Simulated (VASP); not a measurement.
# InBi (P4/nmm) in VASP: single point with PBE

Aim: the single point of InBi with PBE.

Everything below comes from runs of VASP 6.6.1. Logs are shortened: lines on timing, memory, paths and dates and some standing lists are left out, and cuts for length are marked.

## 1. The crystal as given

Symmetry: P4/nmm, No. 129, tetragonal system. Conventional cell: a = 4.959 Å, b = 4.959 Å, c = 4.840 Å, α = 90.00°, β = 90.00°, γ = 90.00°. Around In (site symmetry -4m2) lie 4 Bi at 3.12 Å and 4 In at 3.51 Å. Around Bi (site symmetry 4mm) lie 4 In at 3.12 Å.

## 2. Single point, PBE

Input file INCAR:

```
SYSTEM = InBi
PREC     = Accurate       ! precision mode
ENCUT    = 520            ! plane-wave cutoff, eV
EDIFF    = 1E-7           ! SCF threshold, eV
ISMEAR   = 0              ! smearing method
SIGMA    = 0.1            ! smearing width, eV
LREAL    = .FALSE.        ! projectors in reciprocal space
LASPH    = .TRUE.         ! aspherical terms in the spheres
NELM     = 100            ! most SCF steps
ALGO     = Normal         ! electronic algorithm
ISIF     = 2              ! what is computed and relaxed
LWAVE    = .FALSE.        ! write WAVECAR
LCHARG   = .FALSE.        ! write CHGCAR
GGA      = PE             ! functional
NBANDS   = 36             ! bands
```

Input file KPOINTS:

```
Automatic mesh
0
G
  4 4 4
  0 0 0
```

Input file POSCAR:

```
InBi
1.0
    4.9589000000      0.0000000000      0.0000000000
    0.0000000000      4.9589000000      0.0000000000
    0.0000000000      0.0000000000      4.8396000000
In Bi
2 2
Direct
    0.0000000000      0.0000000000      0.0000000000
    0.5000000000      0.5000000000      0.0000000000
    0.0000000000      0.5000000000      0.3918000000
    0.5000000000      0.0000000000      0.6082000000
```

Potentials or basis: VASP PAW PBE potentials, release 64 (In_d, Bi_d).

Started as:

```sh
$ cat potpaw_PBE.64/In_d/POTCAR potpaw_PBE.64/Bi_d/POTCAR > POTCAR
$ mpirun -np 1 vasp_std > vasp.out
```

OUTCAR:

```text
SYSTEM = InBi
   PREC = Accurate
   ENCUT = 520
   EDIFF = 1E-7
   ISMEAR = 0
   LREAL = .FALSE.
   LASPH = .TRUE.
   NELM = 100
   ISIF = 2
   GGA = PE

 ion  position               nearest neighbor table
   1  0.000  0.000  0.000-   3 3.12   4 3.12   3 3.12   4 3.12   2 3.51   2 3.51   2 3.51   2 3.51
                             4 3.85   4 3.85   3 3.85   3 3.85
   2  0.500  0.500  0.000-   3 3.12   4 3.12   4 3.12   3 3.12   1 3.51   1 3.51   1 3.51   1 3.51
                             4 3.85   4 3.85   3 3.85   3 3.85
   3  0.000  0.500  0.392-   1 3.12   2 3.12   1 3.12   2 3.12   4 3.66   4 3.66   4 3.66   4 3.66
                             2 3.85   1 3.85   2 3.85   1 3.85
   4  0.500  0.000  0.608-   1 3.12   2 3.12   2 3.12   1 3.12   3 3.66   3 3.66   3 3.66   3 3.66
                             1 3.85   2 3.85   1 3.85   2 3.85

  LATTYP: Found a simple tetragonal cell.
 ALAT       =     4.9589000000
 C/A-ratio  =     0.9759422453

  Lattice vectors:

 A1 = (   4.9589000000,   0.0000000000,   0.0000000000)
 A2 = (   0.0000000000,   4.9589000000,   0.0000000000)
 A3 = (   0.0000000000,   0.0000000000,   4.8396000000)

Analysis of symmetry for initial positions (statically):
=====================================================================
 Subroutine PRICEL returns:
 Original cell was already a primitive cell.

 Routine SETGRP: Setting up the symmetry group for a
 simple tetragonal supercell.

 Subroutine GETGRP returns: Found 16 space group operations
 (whereof  8 operations were pure point group operations)
 out of a pool of 16 trial point group operations.

The static configuration has the point symmetry D_2d.
 The point group associated with its full space group is D_4h.

Analysis of symmetry for dynamics (positions and initial velocities):
=====================================================================
 Subroutine PRICEL returns:
 Original cell was already a primitive cell.

 Routine SETGRP: Setting up the symmetry group for a
 simple tetragonal supercell.

 Subroutine GETGRP returns: Found 16 space group operations
 (whereof  8 operations were pure point group operations)
 out of a pool of 16 trial point group operations.

The dynamic configuration has the point symmetry D_2d.
 The point group associated with its full space group is D_4h.

 Subroutine INISYM returns: Found 16 space group operations
 (whereof  8 operations are pure point group operations),
 and found     1 'primitive' translations

----------------------------------------------------------------------------------------

                                     Primitive cell

  volume of cell :     119.0091

  direct lattice vectors                    reciprocal lattice vectors
     4.958900000  0.000000000  0.000000000     0.201657626  0.000000000  0.000000000
     0.000000000  4.958900000  0.000000000     0.000000000  0.201657626  0.000000000
     0.000000000  0.000000000  4.839600000     0.000000000  0.000000000  0.206628647

  length of vectors
     4.958900000  4.958900000  4.839600000     0.201657626  0.201657626  0.206628647

  position of ions in fractional coordinates (direct lattice)
     0.000000000  0.000000000  0.000000000
     0.500000000  0.500000000  0.000000000
     0.000000000  0.500000000  0.391800000
     0.500000000  0.000000000  0.608200000

  ion indices of the primitive-cell ions
   primitive index   ion index
                 1           1
                 2           2
                 3           3
                 4           4

----------------------------------------------------------------------------------------

 KPOINTS: Automatic mesh

Automatic generation of k-mesh.
 Grid dimensions read from file:
 generate k-points for:    4    4    4

 Generating k-lattice:

  Cartesian coordinates                     Fractional coordinates (reciprocal lattice)
     0.050414406  0.000000000  0.000000000     0.250000000  0.000000000  0.000000000
     0.000000000  0.050414406  0.000000000     0.000000000  0.250000000  0.000000000
     0.000000000  0.000000000  0.051657162     0.000000000  0.000000000  0.250000000

  Length of vectors
     0.050414406  0.050414406  0.051657162

  Shift w.r.t. Gamma in fractional coordinates (k-lattice)
     0.000000000  0.000000000  0.000000000

 Subroutine IBZKPT returns following result:
 ===========================================

 Found     18 irreducible k-points:

 Following reciprocal coordinates:
            Coordinates               Weight
  0.000000  0.000000  0.000000      1.000000
  0.250000  0.000000  0.000000      4.000000
  0.500000  0.000000  0.000000      2.000000
  0.250000  0.250000  0.000000      4.000000
  0.500000  0.250000  0.000000      4.000000
  0.500000  0.500000  0.000000      1.000000
[... 10 lines left out ...]
  0.500000  0.250000  0.500000      4.000000
  0.500000  0.500000  0.500000      1.000000
   k-points           NKPTS =     18   k-points in BZ     NKDIM =     18   number of bands    NBANDS=     36
   number of dos      NEDOS =    301   number of ions     NIONS =      4
   total plane-waves  NPLWV =  57600
   dimension x,y,z NGX =    40 NGY =   40 NGZ =   36
   dimension x,y,z NGXF=    80 NGYF=   80 NGZF=   72
   ions per type =               2   2
   NGX,Y,Z   is equivalent  to a cutoff of  13.41, 13.41, 12.37 a.u.
   NGXF,Y,Z  is equivalent  to a cutoff of  26.82, 26.82, 24.73 a.u.
 SYSTEM =  InBi
   PREC   = accura    normal or accurate (medium, high low for compatibility)
   ISTART =      0    job   : 0-new  1-cont  2-samecut
   ICHARG =      2    charge: 1-file 2-atom 10-const
   ISPIN  =      1    spin polarized calculation?
   LNONCOLLINEAR =      F non collinear calculations
   LSORBIT =      F    spin-orbit coupling
   LASPH  =      T    aspherical Exc in radial PAW
   ENCUT  =  520.0 eV  38.22 Ry    6.18 a.u.   9.22  9.22  9.00*2*pi/ulx,y,z
   NELM   =    100;   NELMIN=  2; NELMDL= -5     # of ELM steps
   EDIFF  = 0.1E-06   stopping-criterion for ELM
   LREAL  =      F    real-space projection
   EDIFFG = 0.1E-05   stopping-criterion for IOM
   NSW    =      0    number of steps for IOM
   IBRION =     -1    ionic relax: 0-MD 1-quasi-New 2-CG
   NFREE  =      0    steps in history (QN), initial steepest desc. (CG)
   ISIF   =      2    stress and relaxation
   ISYM   =      2    0-nonsym 1-usesym 2-fastsym
   POTIM  = 0.5000    time-step for ionic-motion
   TEBEG  =    0.0;   TEEND  =   0.0 temperature during run
   PSTRESS=    0.0 pullay stress
   NELECT =      56.0000    total number of electrons
   NUPDOWN=      -1.0000    fix difference up-down
   EMIN   =  10.00;   EMAX   =-10.00  energy-range for DOS
   EFERMI =   0.00;   METHOD = LEGACY
   ISMEAR =     0;   SIGMA  =   0.10  broadening in eV -4-tet -1-fermi 0-gaus
   EFERMI_NEDOS =   21; number of points for ismear=-14 and -15
   IALGO  =     38    algorithm
   IMIX   =      4    mixing-type and parameters
     AMIX     =   0.40;   BMIX     =  1.00
     AMIX_MAG =   1.60;   BMIX_MAG =  1.00
  volume/ion in A,a.u.               =      29.75       200.78
  Fermi-wavevector in a.u.,A,eV,Ry     =   1.273339  2.406262 22.060388  1.621393
  Thomas-Fermi vector in A             =   2.406168
   LORBIT       =      0    0 simple, 1 ext, 2 COOP (PROOUT), +10 PAW based schemes
   GGA     = PE    functional components
   LHFCALC =     F    Hartree Fock is set to
   AEXX    =    0.0000 exact exchange contribution
   IVDW    =     0    specifies the selected vdW correction
   LEPSILON=     F    determine dielectric tensor
   LRPA    =     F    only Hartree local field effects (RPA)
 non-spin polarized calculation
 Gauss-broadening in eV      SIGMA  =   0.10
  energy-cutoff  :      520.00
  volume of cell :      119.01
 maximum number of plane-waves:      3236
 NGX is ok and might be reduce to    40
   NGX = 19   NGY = 19   NGZ = 17

 number of electron      56.0000008 magnetization

 Free energy of the ion-electron system (eV)
  ---------------------------------------------------
  ext. energy  EPLUGINS =         0.00000000
  ---------------------------------------------------
  free energy    TOTEN  =       -12.90255150 eV

  energy without entropy =      -12.88780325  energy(sigma->0) =      -12.89517737

 E-fermi :   7.0614     XC(G=0): -10.0248

 val. band max:        7.0206793055   @ k =   0.2500   0.0000   0.2500
 cond. band min:       7.0694370920   @ k =   0.5000   0.0000   0.5000
 fundamental gap:      0.0487577865
 Fermi energy:         7.0613956144

 k-point     1 :       0.0000    0.0000    0.0000
  band No.  band energies     occupation
      1     -15.5811      2.00000
      2     -15.5635      2.00000
      3     -15.5101      2.00000
      4     -15.5093      2.00000
      5     -15.5093      2.00000
      6     -15.5088      2.00000
[... 28 lines left out ...]
     35      13.1826      0.00000
     36      13.2629      0.00000

 k-point     2 :       0.2500    0.0000    0.0000
  band No.  band energies     occupation
      1     -15.5710      2.00000
      2     -15.5548      2.00000
      3     -15.5215      2.00000
      4     -15.5201      2.00000
      5     -15.5154      2.00000
      6     -15.5141      2.00000
[... 28 lines left out ...]
     35      12.6686      0.00000
     36      13.3152      0.00000

 k-point     3 :       0.5000    0.0000    0.0000
  band No.  band energies     occupation
      1     -15.5460      2.00000
      2     -15.5460      2.00000
      3     -15.5364      2.00000
      4     -15.5364      2.00000
      5     -15.5202      2.00000
      6     -15.5202      2.00000
[... 28 lines left out ...]
     35      11.8605      0.00000
     36      11.8605      0.00000
[... 508 lines left out ...]
 k-point    17 :       0.5000    0.2500    0.5000
  band No.  band energies     occupation
      1     -15.5435      2.00000
      2     -15.5435      2.00000
      3     -15.5339      2.00000
      4     -15.5339      2.00000
      5     -15.5150      2.00000
      6     -15.5150      2.00000
[... 28 lines left out ...]
     35      13.4188      0.00000
     36      13.4188      0.00000

 k-point    18 :       0.5000    0.5000    0.5000
  band No.  band energies     occupation
      1     -15.5366      2.00000
      2     -15.5366      2.00000
      3     -15.5318      2.00000
      4     -15.5318      2.00000
      5     -15.5131      2.00000
      6     -15.5131      2.00000
[... 28 lines left out ...]
     35      14.0269      0.00000
     36      14.0269      0.00000

------------------------ aborting loop because EDIFF is reached ----------------------------------------

  FORCE on cell =-STRESS in cart. coord.  units (eV):
  Direction    XX          YY          ZZ          XY          YZ          ZX
  --------------------------------------------------------------------------------------
  -------------------------------------------------------------------------------------
  Total        1.7363766      1.7363766      1.2405682      0.0000000     -0.0000000      0.0000000
  in kB       23.3762224     23.3762224     16.7013306      0.0000000     -0.0000000      0.0000000
  external PRESSURE =      21.1512585 kB  Pullay stress =       0.0000000 kB

 VOLUME and BASIS-vectors are now :
 -----------------------------------------------------------------------------
  energy-cutoff  :      520.00
  volume of cell :      119.01
      direct lattice vectors                 reciprocal lattice vectors
     4.958900000  0.000000000  0.000000000     0.201657626  0.000000000  0.000000000
     0.000000000  4.958900000  0.000000000     0.000000000  0.201657626  0.000000000
     0.000000000  0.000000000  4.839600000     0.000000000  0.000000000  0.206628647

 POSITION                                       TOTAL-FORCE (eV/Angst)
 -----------------------------------------------------------------------------------
      0.00000      0.00000      0.00000         0.000000     -0.000000      0.000000
      2.47945      2.47945      0.00000        -0.000000      0.000000      0.000000
      0.00000      2.47945      1.89616         0.000000      0.000000      0.159672
      2.47945      0.00000      2.94344         0.000000     -0.000000     -0.159672
 -----------------------------------------------------------------------------------
    total drift:                               -0.000000      0.000000      0.000000

  FREE ENERGIE OF THE ION-ELECTRON SYSTEM (eV)
  ---------------------------------------------------
  free  energy   TOTEN  =       -12.9025515003 eV

  energy  without entropy=      -12.8878032459  energy(sigma->0) =      -12.89517737
```

It took 68 s on 1 thread of AMD EPYC 7R13 (Zen 3), shared host; peak memory 0.22 GiB.

What came out:

| Property | Result |
| --- | --- |
| Free energy | -12.9026 eV |
| Pressure | 2.1 GPa |
| Largest force | 0.160 eV/Å |
| Band gap on the k mesh | none (metal or under the smearing width) |

Forces on the atoms (eV/Å):
```
In   0.000  0.000  0.000
In   0.000  0.000  0.000
Bi   0.000  0.000  0.160
Bi   0.000  0.000 -0.160
```

Caveat: spin-orbit coupling is left out, which moves the levels of the heavy elements.
